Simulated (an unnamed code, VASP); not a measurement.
# Cross-check of LiPb between VASP and the unnamed code

Wanted: the spread between two codes on one cell, functional and k mesh. The cell is taken from a series of runs on this material, whose earlier steps may have relaxed, scaled, displaced or heated it; both programs get it as it stands.

Method: plane waves, with VASP 6.6.1 beside it; PBEsol, in the unnamed code.

## Step 1: Set-up

Symmetry: Pm-3m, No. 221, cubic system. Conventional cell: a = 3.478 Å, b = 3.478 Å, c = 3.478 Å, α = 90.00°, β = 90.00°, γ = 90.00°. Li has 8 Pb at 3.01 Å nearest. Pb has 8 Li at 3.01 Å nearest. Farther neighbours are not listed.

## Step 2: VASP: zone-centre phonons, PBEsol

Second derivatives magnify differences that forces hide, and they need a tight electronic threshold.

Lines of VASP's logs that name or quote its potential files are left out.

INCAR

```
SYSTEM = LiPb
PREC = Accurate
ENCUT = 750
EDIFF = 1E-08
NELM = 120
ISMEAR = 1
SIGMA = 0.15
LREAL = .FALSE.
ALGO = Normal
GGA = PS
NBANDS = 14
LORBIT = 11
LWAVE = .FALSE.
LCHARG = .FALSE.
ISIF = 2
IBRION = 8
LASPH = .TRUE.
GGA_COMPAT = .FALSE.
KPAR = 2
```

POSCAR

```
LiPb
1.0
    3.4783280168      0.0000000000      0.0000000000
    0.0000000000      3.4783280168      0.0000000000
    0.0000000000      0.0000000000      3.4783280168
Li Pb
1 1
Direct
    0.5000000000      0.5000000000      0.5000000000
    0.0000000000      0.0000000000      0.0000000000
```

KPOINTS

```
Automatic mesh
0
Gamma
12 12 12
0 0 0
```

Potentials, in the order of the species: Li_sv and Pb_d (PBE family, release 64).

On the command line:

```console
$ mpirun -np 2 vasp_std
```

Numbers of over 12 decimals in the logs are rounded to 6 here.

The program printed:

```text
[banner, memory and clock lines left out]
running    2 mpi-ranks, on    1 nodes
 distrk:  each k-point on    1 cores,    2 groups
 distr:  one band on    1 cores,    1 groups

 POSCAR found type information on POSCAR LiPb
 POSCAR found :  2 types and       2 ions
|                                                                             |
|               ----> ADVICE to this user running VASP <----                  |
|                                                                             |
|     You enforced a specific xc type in the INCAR file but a different       |
|     [... a line on the potential file left out ...]
|     I HOPE YOU KNOW WHAT YOU ARE DOING!                                     |
|                                                                             |

 LDA part: xc-table for (Slater+PW92), standard interpolation
 POSCAR, INCAR and KPOINTS ok, starting setup
 FFT: planning ... GRIDC
 FFT: planning ... GRID_SOFT
 FFT: planning ... GRID
 WAVECAR not read
 entering main loop
       N       E                     dE             d eps       ncg     rms          rms(c)
DAV:   1     0.145171352021E+03    0.14517E+03   -0.98018E+03  2352   0.171E+03
DAV:   2     0.314266862470E+01   -0.14203E+03   -0.13746E+03  2454   0.380E+02
DAV:   3    -0.620725364402E+01   -0.93499E+01   -0.92363E+01  4406   0.899E+01
DAV:   4    -0.659560394317E+01   -0.38835E+00   -0.38628E+00  2918   0.127E+01
DAV:   5    -0.660809042362E+01   -0.12486E-01   -0.12479E-01  3668   0.238E+00    0.133E+00
DAV:   6    -0.655348489442E+01    0.54606E-01   -0.77966E-02  2922   0.471E+00    0.624E-01
DAV:   7    -0.654056713532E+01    0.12918E-01   -0.26874E-02  3174   0.243E+00    0.171E-01
DAV:   8    -0.653939636172E+01    0.11708E-02   -0.17329E-03  3420   0.613E-01    0.176E-02
DAV:   9    -0.653940853601E+01   -0.12174E-04   -0.18207E-04  3028   0.128E-01    0.164E-02
DAV:  10    -0.653940617779E+01    0.23582E-05   -0.58363E-06  3252   0.248E-02    0.634E-03
DAV:  11    -0.653940675436E+01   -0.57657E-06   -0.13348E-06  3096   0.184E-02    0.620E-04
DAV:  12    -0.653940674117E+01    0.13195E-07   -0.73269E-08  2844   0.217E-03    0.276E-04
DAV:  13    -0.653940673382E+01    0.73424E-08   -0.15478E-09  1878   0.452E-04
   1 F= -.65394067E+01 E0= -.65395891E+01  d E =0.547108E-03
 Linear response reoptimize wavefunctions to high precision
DAV:   1    -0.653940672549E+01    0.83376E-08   -0.51266E-10  2006   0.306E-04
DAV:   2    -0.653940672554E+01   -0.56389E-10   -0.18497E-10  1464   0.130E-04
 Linear response DOF=           2
 Linear response progress:
  Degree of freedom:   1/  2
       N       E                     dE             d eps       ncg     rms          rms(c)
RMM:   1    -0.162010475927E+00   -0.16201E+00    0.58125E+00  6922   0.178E+01
RMM:   2    -0.169541502442E+00   -0.75310E-02   -0.22229E-02 10823   0.956E-01    0.708E-02
RMM:   3    -0.169537589902E+00    0.39125E-05   -0.14471E-03 11974   0.249E-01    0.378E-02
RMM:   4    -0.169489730282E+00    0.47860E-04   -0.29219E-04 12524   0.104E-01    0.649E-03
RMM:   5    -0.169547434399E+00   -0.57704E-04   -0.97290E-05 12839   0.434E-02    0.176E-03
RMM:   6    -0.169577638653E+00   -0.30204E-04   -0.55428E-05 12819   0.211E-02    0.130E-03
RMM:   7    -0.169665383016E+00   -0.87744E-04   -0.46497E-05 11977   0.163E-02    0.369E-04
RMM:   8    -0.169670797215E+00   -0.54142E-05   -0.40244E-05 12601   0.105E-02    0.109E-04
RMM:   9    -0.169671418092E+00   -0.62088E-06   -0.46905E-05 13236   0.794E-03    0.241E-05
RMM:  10    -0.169671708132E+00   -0.29004E-06   -0.50023E-05 13212   0.675E-03    0.275E-05
RMM:  11    -0.169672290075E+00   -0.58194E-06   -0.48899E-05 12989   0.599E-03    0.302E-05
RMM:  12    -0.169673049241E+00   -0.75917E-06   -0.47550E-05 13061   0.551E-03    0.335E-05
RMM:  13    -0.169674157258E+00   -0.11080E-05   -0.44197E-05 12511   0.517E-03    0.281E-05
 first order change of Fermi-energy   0.14810E-03
 force on displaced ion       1 direction 1 :  -1.801   0.000  -0.000
 Linear response progress:
  Degree of freedom:   2/  2
       N       E                     dE             d eps       ncg     rms          rms(c)
RMM:   1    -0.327305560326E+00   -0.32731E+00   -0.19335E-01  7593   0.532E+00
RMM:   2    -0.328663093812E+00   -0.13575E-02   -0.15731E-02  9762   0.103E+00    0.319E-02
RMM:   3    -0.328829588605E+00   -0.16649E-03   -0.18123E-03 11046   0.334E-01    0.170E-02
RMM:   4    -0.328772396665E+00    0.57192E-04   -0.20012E-04 11798   0.112E-01    0.325E-03
RMM:   5    -0.328780212468E+00   -0.78158E-05   -0.30251E-05 12390   0.398E-02    0.177E-03
RMM:   6    -0.328779057937E+00    0.11545E-05   -0.51992E-06 12235   0.152E-02    0.581E-04
RMM:   7    -0.328773329221E+00    0.57287E-05   -0.14292E-06 12854   0.719E-03    0.204E-04
RMM:   8    -0.328768256816E+00    0.50724E-05   -0.43430E-07 12732   0.341E-03    0.490E-05
RMM:   9    -0.328766979854E+00    0.12770E-05   -0.12699E-07 12992   0.172E-03    0.202E-05
RMM:  10    -0.328766524555E+00    0.45530E-06   -0.25408E-08 12987   0.873E-04    0.833E-06
RMM:  11    -0.328766362119E+00    0.16244E-06    0.76777E-09 13170   0.466E-04    0.683E-06
RMM:  12    -0.328766282582E+00    0.79536E-07    0.33640E-08 12985   0.263E-04    0.188E-06
RMM:  13    -0.328766204173E+00    0.78409E-07    0.15632E-08 13357   0.149E-04    0.621E-07
RMM:  14    -0.328766178279E+00    0.25894E-07    0.27625E-08 13536   0.873E-05    0.636E-07
RMM:  15    -0.328766169828E+00    0.84511E-08    0.15551E-08 12422   0.563E-05    0.292E-07
 first order change of Fermi-energy  -0.39716E-03
 force on displaced ion       2 direction 1 :  -1.769   0.000   0.000
 Linear response finished
```

OUTCAR, selected parts (step 2):

```text
ion  position               nearest neighbor table
   1  0.500  0.500  0.500-   2 3.01   2 3.01   2 3.01   2 3.01   2 3.01   2 3.01   2 3.01   2 3.01

  LATTYP: Found a simple cubic cell.
 ALAT       =     3.4783280168

 Subroutine GETGRP returns: Found 48 space group operations
 (whereof 48 operations were pure point group operations)

The static configuration has the point symmetry O_h .

 Found     84 irreducible k-points:

   k-points           NKPTS =     84   k-points in BZ     NKDIM =     84   number of bands    NBANDS=     14

   dimension x,y,z NGX =    32 NGY =   32 NGZ =   32
   dimension x,y,z NGXF=    64 NGYF=   64 NGZF=   64

   ENCUT  =  750.0 eV  55.12 Ry    7.42 a.u.   7.77  7.77  7.77*2*pi/ulx,y,z

   NELECT =      17.0000    total number of electrons

 k-points in reciprocal lattice and weights: Automatic mesh
   0.00000000  0.00000000  0.00000000       0.001
   0.08333333  0.00000000  0.00000000       0.003
   0.16666667  0.00000000  0.00000000       0.003
   0.25000000  0.00000000  0.00000000       0.003
   0.33333333  0.00000000  0.00000000       0.003
   0.41666667  0.00000000  0.00000000       0.003
   0.50000000  0.00000000  0.00000000       0.002
   0.08333333  0.08333333  0.00000000       0.007
   0.16666667  0.08333333  0.00000000       0.014
[...]
0.50000000  0.50000000  0.41666667       0.003
   0.50000000  0.50000000  0.50000000       0.001

 average (electrostatic) potential at core
       1 -59.4147       2 -91.0787

  Total        0.3062191      0.3062191      0.3062191     -0.0000000     -0.0000000      0.0000000
  in kB       11.6581919     11.6581919     11.6581919     -0.0000000     -0.0000000      0.0000000
  external PRESSURE =      11.6581919 kB  Pullay stress =       0.0000000 kB

  energy-cutoff  :      750.00
  volume of cell :       42.08
      direct lattice vectors                 reciprocal lattice vectors
     3.478328017  0.000000000  0.000000000     0.287494450  0.000000000  0.000000000
     0.000000000  3.478328017  0.000000000     0.000000000  0.287494450  0.000000000
     0.000000000  0.000000000  3.478328017     0.000000000  0.000000000  0.287494450

 POSITION                                       TOTAL-FORCE (eV/Angst)
 -----------------------------------------------------------------------------------
      1.73916      1.73916      1.73916         0.000000      0.000000      0.000000
      0.00000      0.00000      0.00000         0.000000      0.000000      0.000000
 -----------------------------------------------------------------------------------
    total drift:                                0.000000      0.000000      0.000000

 Eigenvectors and eigenvalues of the dynamical matrix
 ----------------------------------------------------

   1 f  =    8.055678 THz    50.615321 2PiTHz  268.708510 cm-1    33.315594 meV
             X         Y         Z           dx          dy          dz
      1.739164  1.739164  1.739164     0.983791    0.000000   -0.000000
      0.000000  0.000000  0.000000    -0.179319   -0.000000    0.000000

   2 f  =    8.055678 THz    50.615321 2PiTHz  268.708510 cm-1    33.315594 meV
             X         Y         Z           dx          dy          dz
      1.739164  1.739164  1.739164    -0.000000   -0.983791    0.000000
      0.000000  0.000000  0.000000     0.000000    0.179319    0.000000

   3 f  =    8.055678 THz    50.615321 2PiTHz  268.708510 cm-1    33.315594 meV
             X         Y         Z           dx          dy          dz
      1.739164  1.739164  1.739164    -0.000000    0.000000    0.983791
      0.000000  0.000000  0.000000    -0.000000    0.000000   -0.179319

   4 f/i=    0.012947 THz     0.081349 2PiTHz    0.431867 cm-1     0.053545 meV
             X         Y         Z           dx          dy          dz
      1.739164  1.739164  1.739164     0.004936   -0.076752   -0.161988
      0.000000  0.000000  0.000000     0.027080   -0.421079   -0.888709

   5 f/i=    0.012947 THz     0.081349 2PiTHz    0.431867 cm-1     0.053545 meV
             X         Y         Z           dx          dy          dz
      1.739164  1.739164  1.739164    -0.010396    0.161654   -0.076910
      0.000000  0.000000  0.000000    -0.057036    0.886877   -0.421949

   6 f/i=    0.012947 THz     0.081349 2PiTHz    0.431867 cm-1     0.053545 meV
             X         Y         Z           dx          dy          dz
      1.739164  1.739164  1.739164     0.178950    0.011508   -0.000000
      0.000000  0.000000  0.000000     0.981763    0.063138    0.000000

 ELASTIC MODULI CONTR FROM IONIC RELAXATION (kBar)
 Direction    XX          YY          ZZ          XY          YZ          ZX
 --------------------------------------------------------------------------------
 XX           0.0000      0.0000      0.0000      0.0000      0.0000      0.0000
 YY           0.0000      0.0000      0.0000      0.0000      0.0000      0.0000
 ZZ           0.0000      0.0000      0.0000      0.0000      0.0000      0.0000
 XY           0.0000      0.0000      0.0000      0.0000      0.0000      0.0000
 YZ           0.0000      0.0000      0.0000      0.0000      0.0000      0.0000
 ZX           0.0000      0.0000      0.0000      0.0000      0.0000      0.0000
 --------------------------------------------------------------------------------
```

(Part 1 of 2 ends here.)

[Lines on the potential files, build, host, timing and source positions are cut from VASP's logs without a mark.]

[Logs are printed without paths, hosts, clocks, repeated set-up lines and the standing remarks that a program may print on its own settings, such as how far it seeks lower states.]

[Hosts, paths, dates, database ids (printed as entryN), source tags and the programs' standing remarks are cut or masked in the printed files.]

[VASP runs that did not converge can be left out without a line of their own.]
